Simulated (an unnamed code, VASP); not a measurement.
**SnS: VASP beside the unnamed code**

One calculation is typed for both programs; each brings its own data sets and cutoff. How far apart do they land? The cell is taken from a series of VASP runs on this material, whose earlier steps may have relaxed, scaled or displaced it; both programs get it as it stands.

Method: plane waves, with VASP 6.6.1 beside it; relaxation of cell and atoms at PBEsol with D4, in the unnamed code.

**1. Set-up**

Symmetry: Cmcm, No. 63, orthorhombic system. The conventional cell has a = 4.009 Å, b = 11.106 Å, c = 4.006 Å, α = 90.00°, β = 90.00°, γ = 90.00°. Nearest to Sn lie 5 S at 2.59 to 2.85 Å. Nearest to S lie 5 Sn at 2.59 to 2.85 Å. Farther neighbours and most contacts between anions are not listed.

Coordinates:

```cif
data_structure
_symmetry_space_group_name_H-M 'Cmcm'
_symmetry_Int_Tables_number 63
_cell_length_a 4.0089
_cell_length_b 11.1059
_cell_length_c 4.0058
_cell_angle_alpha 90.000
_cell_angle_beta 90.000
_cell_angle_gamma 90.000
_cell_volume 178.35
loop_
_atom_site_label
_atom_site_type_symbol
_atom_site_symmetry_multiplicity
_atom_site_Wyckoff_symbol
_atom_site_fract_x
_atom_site_fract_y
_atom_site_fract_z
_atom_site_occupancy
Sn1 Sn 4 c 0.50000 0.37846 0.25000 1
S1 S 4 c 0.50000 0.14569 0.25000 1
```

**2. The unnamed code: relaxation of cell and atoms, PBEsol with D4**

The unnamed code runs on its default PAW (the set named soft_2) files.

The relaxed volume is the usual yardstick between codes: its relative difference is about their pressure difference at one cell divided by the bulk modulus.

Input file input.yaml:

```yaml
crystal:
  lattice:
    - [2.0044598789, -5.5529722643, 0.0]
    - [2.0044598789, 5.5529722643, 0.0]
    - [0.0, 0.0, 4.0057682783]
  atoms:
    - { symbol: Sn, position: [0.1215359101, 0.8784640899, 0.75] }
    - { symbol: Sn, position: [0.8784640899, 0.1215359101, 0.25] }
    - { symbol: S, position: [0.354312839, 0.645687161, 0.75] }
    - { symbol: S, position: [0.645687161, 0.354312839, 0.25] }
hamiltonian:
  xc: pbesol
  pseudopotentials: { kind: paw }
  dispersion: d4
kpoints:
  mp_grid: { grid: [6, 6, 6] }
scf:
  occupations: { method: gaussian, width: 0.03 }
relax:
  f_tol: 0.01
  max_steps: 60
  cell: { stress_tol: 0.05 }
output:
  forces: true
  stress: true
  write_density: true
  write_potential: true
  elf: true
  volumetric_format: npy
```

Run with:

```
dft run input.yaml --threads 4 --pin off --max-ram 9216MiB --backend cpu --events-out ev --progress --plain --runs-dir out
```

Numbers of over 12 decimals in the logs are rounded to 6 here.

Output:

```text
Engine: dft, aarch64-unknown-linux-gnu
Pseudopotentials: kind: paw
Pseudopotential: Sn, paw, valence charge 14, recommended cutoff 420 eV (normal), Sn.paw
Pseudopotential: S, paw, valence charge 6, recommended cutoff 420 eV (normal), S.paw
Functional definition: PBEsol
  exchange = pbesol_x
  correlation = pbesol_c
Crystal: 4 atoms, lattice volume = 89.174 Å³
Basis set: ecut = 420 eV, 1745 PW (Γ), exchange–correlation on 80×80×54 points (8 copies of the dense FFT grid, shifted against one another)
Bands: 24, of which v1, the nominal top of the filled ones, is band 20 counted from 1 (19 counted from 0)
Symmetry: 8 space group operations
Space group: Cmcm (ITA 63), of the structure as read, at distance tolerance 4.5e-5 Å
k-points: 52 of 216
Non-local potential: Sn, projectors of the file, l = 0: 2, l = 1: 2, l = 2: 2, l = 3: 2
Non-local potential: S, projectors of the file, l = 0: 2, l = 1: 2, l = 2: 2
PAW form: soft (Blöchl's): semilocal exchange-correlation on the pseudo side does not see the compensation charge
PAW frozen core: Sn, regenerated for the run's functional, and the local potential with it (the file was generated under x = pbe(κ = 0.804, μ = 0.219515), c = pbe(β = 0.066725))
PAW frozen core: S, regenerated for the run's functional, and the local potential with it (the file was generated under x = pbe(κ = 0.804, μ = 0.219515), c = pbe(β = 0.066725))
PAW one-centre angular grid: Sn, 590 points (default); XC on 64 Gauss nodes
PAW one-centre angular grid: S, 110 points (default); XC on 64 Gauss nodes
Initial density: superposition of atomic densities (neutral atoms: chi_scale 0, normalization atom), corrected by the library's trained network
Initial wavefunctions: pseudopotential atomic-orbital guess
Functional: x = pbesol(κ = 0.804, μ = 0.123457), c = pbesol(β = 0.046)
SCF iter   1: F=—  HF=-13672.167317 eV  |F-HF|=—  |Δ(HF+E_count)|=         —  Δρ=4.96e-3  dr2=3.48e-2  ethr=1.77e-3  ⟨swp⟩=6.6  Hψ=6165  notcnv=0
preconditioner: auto → Resta (q_TF=auto, 2.387 Å⁻¹)  ε∞=3.3  [insulator: Δε(μ)=0.134 eV  Ē_g=16.270 eV  σ=0.030 eV  W_gap=1.00  n_scr=26 (ndim 8)  ℏωp=24.9 eV  f_vac=0.000  D(μ)=0.00/eV (n_scr^D=0)  ε∞_Penn≈3.3]
SCF iter   2: F=—  HF=-13672.155676 eV  |F-HF|=—  |Δ(HF+E_count)|=   1.16e-2  Δρ=1.84e-3  dr2=3.17e-3  ethr=8.69e-5  ⟨swp⟩=2.2  Hψ=2118  notcnv=0
SCF iter   3: F=—  HF=-13672.154830 eV  |F-HF|=—  |Δ(HF+E_count)|=   8.45e-4  Δρ=5.73e-4  dr2=2.30e-4  ethr=7.94e-6  ⟨swp⟩=2.0  Hψ=2402  notcnv=0
SCF iter   4: F=—  HF=-13672.154839 eV  |F-HF|=—  |Δ(HF+E_count)|=   8.53e-6  Δρ=2.36e-4  dr2=4.14e-5  ethr=5.75e-7  ⟨swp⟩=2.0  Hψ=1726  notcnv=0
SCF iter   5: F=—  HF=-13672.154830 eV  |F-HF|=—  |Δ(HF+E_count)|=   8.75e-6  Δρ=2.60e-5  dr2=6.30e-7  ethr=1.03e-7  ⟨swp⟩=2.4  Hψ=1770  notcnv=0
SCF iter   6: F=-13672.154830 eV  HF=-13672.154830 eV  |F-HF|=6.58e-10  |Δ(HF+E_count)|=   2.20e-7  Δρ=4.93e-6  dr2=2.57e-8  ethr=2.50e-10  ⟨swp⟩=9.4  Hψ=8912  notcnv=0
SCF 1 converged in 6 iterations: F = -13672.154830 eV  dr2 = 2.57e-8
  greatest PAW one-centre occupation: 0.993 electrons in one spin orbital (limit 2), on the Sn atom at site 1 (counted from 0), in its partial waves of l = 2
relax step   1: F+E_penalty+E_count = -13672.15483030 eV  Δ(F+E_penalty+E_count) = +0.000e0 eV  max|allowed force component| = 3.891e-3 eV/Å  Δτ_max = 0.0000 Å  P = +0.003 GPa  Ω = 89.174 Å³  (6 SCF iters, dr2 threshold 1.00e-7 eV, accepted)
Initial density: handed on by an earlier stage of this run
Initial wavefunctions: pseudopotential atomic-orbital guess (no wavefunctions were taken with the density)
iter 1 solved again at ethr=4.60e-7 eV; its pass at ethr=3.10e-3 eV (dr2=1.84e-4 eV) is discarded
SCF iter   1: F=—  HF=-13672.154850 eV  |F-HF|=—  |Δ(HF+E_count)|=         —  Δρ=5.24e-6  dr2=2.79e-8  ethr=4.60e-7  ⟨swp⟩=2.9  Hψ=9284  notcnv=0
eigensolver tolerance schedule: the retry pair's looser diagonalisation over-reported the residual by 6603.28 of it (diagonalisation noise at 49.54 of the residual, at the tolerance the schedule requests for it); recorded, not acted on — ethr = c·dr2/N_el stays at c = 1.0e-1
preconditioner: auto → Resta (q_TF=auto, 2.387 Å⁻¹)  ε∞=3.3  [insulator: Δε(μ)=0.167 eV  Ē_g=16.308 eV  σ=0.030 eV  W_gap=1.00  n_scr=26 (ndim 8)  ℏωp=24.9 eV  f_vac=0.000  D(μ)=0.00/eV (n_scr^D=0)  ε∞_Penn≈3.3]
SCF iter   2: F=—  HF=-13672.154830 eV  |F-HF|=—  |Δ(HF+E_count)|=   1.94e-5  Δρ=3.50e-6  dr2=1.39e-8  ethr=6.97e-11  ⟨swp⟩=3.4  Hψ=3049  notcnv=0
SCF iter   3: F=—  HF=-13672.154830 eV  |F-HF|=—  |Δ(HF+E_count)|=  7.79e-10  Δρ=1.70e-6  dr2=2.70e-9  ethr=3.47e-11  ⟨swp⟩=2.0  Hψ=1550  notcnv=0
SCF iter   4: F=—  HF=-13672.154830 eV  |F-HF|=—  |Δ(HF+E_count)|=   1.75e-9  Δρ=4.98e-7  dr2=3.07e-10  ethr=6.76e-12  ⟨swp⟩=2.0  Hψ=1648  notcnv=0
SCF iter   5: F=—  HF=-13672.154830 eV  |F-HF|=—  |Δ(HF+E_count)|=  1.82e-11  Δρ=1.67e-7  dr2=4.39e-11  ethr=1.00e-12  ⟨swp⟩=2.6  Hψ=2052  notcnv=0
SCF iter   6: F=-13672.154830 eV  HF=-13672.154830 eV  |F-HF|=9.09e-12  |Δ(HF+E_count)|=  1.82e-12  Δρ=7.32e-8  dr2=5.53e-12  ethr=1.00e-12  ⟨swp⟩=6.2  Hψ=5461  notcnv=0
SCF 2 converged in 6 iterations: F = -13672.154830 eV  dr2 = 5.53e-12
relax step   2: F+E_penalty+E_count = -13672.15483031 eV  Δ(F+E_penalty+E_count) = -8.058e-9 eV  max|allowed force component| = 3.931e-3 eV/Å  Δτ_max = 0.0000 Å  P = +0.003 GPa  Ω = 89.174 Å³  stress off target by 2.80e-2 GPa  SCF on the basis re-selected at this cell (its energy is not comparable with the rows above)  (6 SCF iters)
basis re-selected at this cell: Δ(F+E_penalty+E_count) = -8.058e-9 eV, ΔP = +0.000 GPa vs the last step (what re-selecting the basis moved, of the pressure what is left beyond the Pulay correction that the steps carried, after the strain that the cell walked since its last selection, with what the two solves' SCF thresholds leave and, on support functions, any second-order correction that the steps lacked; it is no m [...]
SCF converged after 6 iterations
Free energy (F): -13672.154830 eV
Harris-Foulkes:  -13672.154830 eV  (|F-HF|=9.09e-12)
Internal energy: -13672.154830 eV  (E = F + TS)
E sigma→0 (E₀):  -13672.154830 eV
Entropy (-TS):   -0.000000 eV (-0.000 meV/atom)
Fermi energy:    9.544824 eV
--- Per-component energies (eV) ---
  E_band       = -163.935851
  E_kinetic    = 586.424738
  E_local      = -1995.558491  (includes V_loc(G=0)·N_el)
  E_nonlocal   = -4.072800
  E_hartree    = 1165.407751
  E_xc         = -953.132680
  E_vxc        = -371.090144  (∫ρ·V_xc dr)
  E_paw        = -9293.172553  (= ΣΔE_a)
  E_vpaw       = -710.454653  (= ΣTr[D̂ρ^β])
  E_aug_tail   = 0.000003  (compensation charges beyond the density's cutoff)
  E_ewald      = -3177.825454
  E_disp       = -0.918922  (pairwise vdW)
  E_core_change = 0.693578  (= ΣΔE_core)
  E_smearing   = -0.000000  (= −TS)
  E_closure    = 0.000000  (closes the sum)
  Σ components = -13672.154830   (vs F -13672.154830, Δ=0.00e0)
--- Forces (eV/Å), atoms counted from 1 ---
  atom   1  Sn     0.00000000    -0.00393083     0.00000000
  atom   2  Sn     0.00000000     0.00393083     0.00000000
  atom   3  S      0.00000000     0.00308638     0.00000000
  atom   4  S      0.00000000    -0.00308638     0.00000000
  max |Σ_I F_I| component: 0.00e0 eV/Å
--- Stress (GPa, compression-positive) ---
       -0.027976       0.000000       0.000000
        0.000000       0.023376       0.000000
        0.000000       0.000000       0.012532
  P = ⅓ Tr σ = 0.0026 GPa (0.026 kbar)
--- Band table (eV; the first three rows and the last of 52) ---
  k-point 0: bands = [... 16 lower, 5.7680, 6.5437, 7.2100, 8.6244, 12.7023, 13.4087, 13.6571, 14.2222]
  k-point 1: bands = [... 16 lower, 5.9845, 6.7320, 7.6468, 8.4919, 12.5122, 12.7503, 13.3283, 13.8489]
  k-point 2: bands = [... 16 lower, 6.5616, 7.1402, 8.4757, 8.5377, 11.2278, 11.4152, 11.4505, 12.2516]
  k-point 51: bands = [... 16 lower, 7.3200, 7.3200, 8.2406, 8.2406, 11.4702, 11.4702, 11.7786, 11.7786]
--- Relaxed structure (1 steps of the walk, 1 accepted, 1 SCFs on fresh bases) ---
  F+E_penalty+E_count = -13672.15483031 eV   max|allowed force component| = 3.931e-3 eV/Å   (the final SCF, on the basis selected at the relaxed cell)
  cell:  # Å, volume = 89.1741 Å³
    - [2.0044598789, -5.5529722643, 0.0]
    - [2.0044598789, 5.5529722643, 0.0]
    - [0.0, 0.0, 4.0057682783]
  atoms:
    - { symbol: Sn, position: [0.121536, 0.8784640899, 0.75] }
    - { symbol: Sn, position: [0.8784640899, 0.121536, 0.25] }
    - { symbol: S, position: [0.354312839, 0.645687161, 0.75] }
    - { symbol: S, position: [0.645687161, 0.354312839, 0.25] }
```

Wall time 3.9 s (4 threads of Arm Neoverse V2, shared host); peak memory 0.45 GiB; 15 s of CPU time.

**3. VASP: relaxation of cell and atoms, PBEsol with D4**

The same cell, functional, mesh and smearing now go to VASP, with its own data sets and cutoff.

Lines of VASP's logs that name or quote its potential files are left out.

Input file INCAR:

```
SYSTEM = SnS
PREC = Accurate
ENCUT = 450
EDIFF = 1E-06
NELM = 100
ISMEAR = 0
SIGMA = 0.03
LREAL = .FALSE.
ALGO = Normal
GGA = PS
IVDW = 13
NBANDS = 26
LORBIT = 11
LWAVE = .FALSE.
LCHARG = .FALSE.
KPAR = 4
IBRION = 2
NSW = 50
ISIF = 3
EDIFFG = -0.004
```

Input file POSCAR:

```
SnS
1.0
    2.0044598789     -5.5529722643      0.0000000000
    2.0044598789      5.5529722643      0.0000000000
    0.0000000000      0.0000000000      4.0057682783
Sn S
2 2
Direct
    0.1215359101      0.8784640899      0.7500000000
    0.8784640899      0.1215359101      0.2500000000
    0.3543128390      0.6456871610      0.7500000000
    0.6456871610      0.3543128390      0.2500000000
```

Input file KPOINTS:

```
Automatic mesh
0
Gamma
6 6 6
0 0 0
```

The projector-augmented-wave data sets are Sn_d and S (PBE family, release 64).

Run with:

```
mpirun -np 4 vasp_std
```

Output:

```text
[banner, memory and clock lines left out]
running    4 mpi-ranks, on    1 nodes
 distrk:  each k-point on    1 cores,    4 groups
 distr:  one band on    1 cores,    1 groups

 POSCAR found type information on POSCAR SnS
 POSCAR found :  2 types and       4 ions
|                                                                             |
|               ----> ADVICE to this user running VASP <----                  |
|                                                                             |
|     You enforced a specific xc type in the INCAR file but a different       |
|     [... a line on the potential file left out ...]
|     I HOPE YOU KNOW WHAT YOU ARE DOING!                                     |
|                                                                             |

 LDA part: xc-table for (Slater+PW92), standard interpolation
 POSCAR, INCAR and KPOINTS ok, starting setup
 FFT: planning ... GRIDC
 FFT: planning ... GRID_SOFT
 FFT: planning ... GRID
 WAVECAR not read
 entering main loop
       N       E                     dE             d eps       ncg     rms          rms(c)
DAV:   1     0.345336702245E+03    0.34534E+03   -0.18361E+04  2732   0.195E+03
DAV:   2     0.272556382483E+02   -0.31808E+03   -0.31161E+03  2776   0.467E+02
DAV:   3    -0.175971260598E+02   -0.44853E+02   -0.44017E+02  3356   0.158E+02
DAV:   4    -0.196109268172E+02   -0.20138E+01   -0.20064E+01  3188   0.348E+01
DAV:   5    -0.196650462956E+02   -0.54119E-01   -0.54084E-01  3676   0.608E+00    0.840E+00
DAV:   6    -0.191534201837E+02    0.51163E+00   -0.12839E+00  3654   0.762E+00    0.555E+00
DAV:   7    -0.191419975916E+02    0.11423E-01   -0.31373E-01  3612   0.288E+00    0.214E+00
DAV:   8    -0.191380661503E+02    0.39314E-02   -0.38643E-02  3596   0.144E+00    0.282E-01
DAV:   9    -0.191376865897E+02    0.37956E-03   -0.48204E-03  3392   0.495E-01    0.868E-02
DAV:  10    -0.191377093129E+02   -0.22723E-04   -0.40406E-04  3066   0.131E-01    0.513E-02
DAV:  11    -0.191377183975E+02   -0.90846E-05   -0.73864E-05  4012   0.635E-02    0.149E-02
DAV:  12    -0.191377182101E+02    0.18743E-06   -0.70186E-06  2768   0.172E-02
   1 F= -.20055990E+02 E0= -.20055990E+02  d E =-.200560E+02
 curvature:   0.00 expect dE= 0.000E+00 dE for cont linesearch  0.000E+00
 trial: gam= 0.00000 g(F)=  0.346E-06 g(S)=  0.334E-04 ort = 0.000E+00 (trialstep = 0.100E+01)
 search vector abs. value=  0.337E-04
 bond charge predicted
       N       E                     dE             d eps       ncg     rms          rms(c)
DAV:   1    -0.191389908805E+02   -0.12725E-02   -0.86583E-03  3402   0.121E+00    0.115E-01
DAV:   2    -0.191386986815E+02    0.29220E-03   -0.62932E-04  3330   0.317E-01    0.486E-02
DAV:   3    -0.191386291000E+02    0.69582E-04   -0.22663E-04  3534   0.189E-01    0.118E-02
DAV:   4    -0.191386242536E+02    0.48464E-05   -0.14058E-05  3040   0.267E-02    0.487E-03
DAV:   5    -0.191386227228E+02    0.15307E-05   -0.68355E-07  1500   0.776E-03    0.200E-03
DAV:   6    -0.191386221658E+02    0.55708E-06   -0.36822E-07  1424   0.682E-03
   2 F= -.20055989E+02 E0= -.20055989E+02  d E =0.119081E-05
 trial-energy change:    0.000001  1 .order   -0.000008   -0.000034    0.000019
 step:   0.4033(harm=  0.6440)  dis= 0.00003  next Energy=   -20.055996 (dE=-0.623E-05)
 bond charge predicted
       N       E                     dE             d eps       ncg     rms          rms(c)
DAV:   1    -0.191382192345E+02    0.40349E-03   -0.31163E-03  3402   0.728E-01    0.690E-02
DAV:   2    -0.191381120051E+02    0.10723E-03   -0.22587E-04  3338   0.191E-01    0.292E-02
DAV:   3    -0.191380875589E+02    0.24446E-04   -0.80736E-05  3510   0.114E-01    0.699E-03
DAV:   4    -0.191380878350E+02   -0.27609E-06   -0.49286E-06  2734   0.160E-02
   3 F= -.20055995E+02 E0= -.20055994E+02  d E =-.446492E-05
 curvature:  -0.17 expect dE=-0.702E-06 dE for cont linesearch -0.627E-06
 trial: gam=-0.20699 g(F)=  0.165E-08 g(S)=  0.401E-05 ort = 0.110E-04 (trialstep = 0.881E+00)
 search vector abs. value=  0.909E-06
 reached required accuracy - stopping structural energy minimisation
```

(Continued in part 2 of 2.)

[Lines on the potential files, build, host, timing and source positions are cut from VASP's logs without a mark.]

[Logs are printed without paths, hosts, clocks, repeated set-up lines and the standing remarks that a program may print on its own settings, such as how far it seeks lower states.]

[Hosts, paths, dates, database ids (printed as entryN), source tags and the programs' standing remarks are cut or masked in the printed files.]
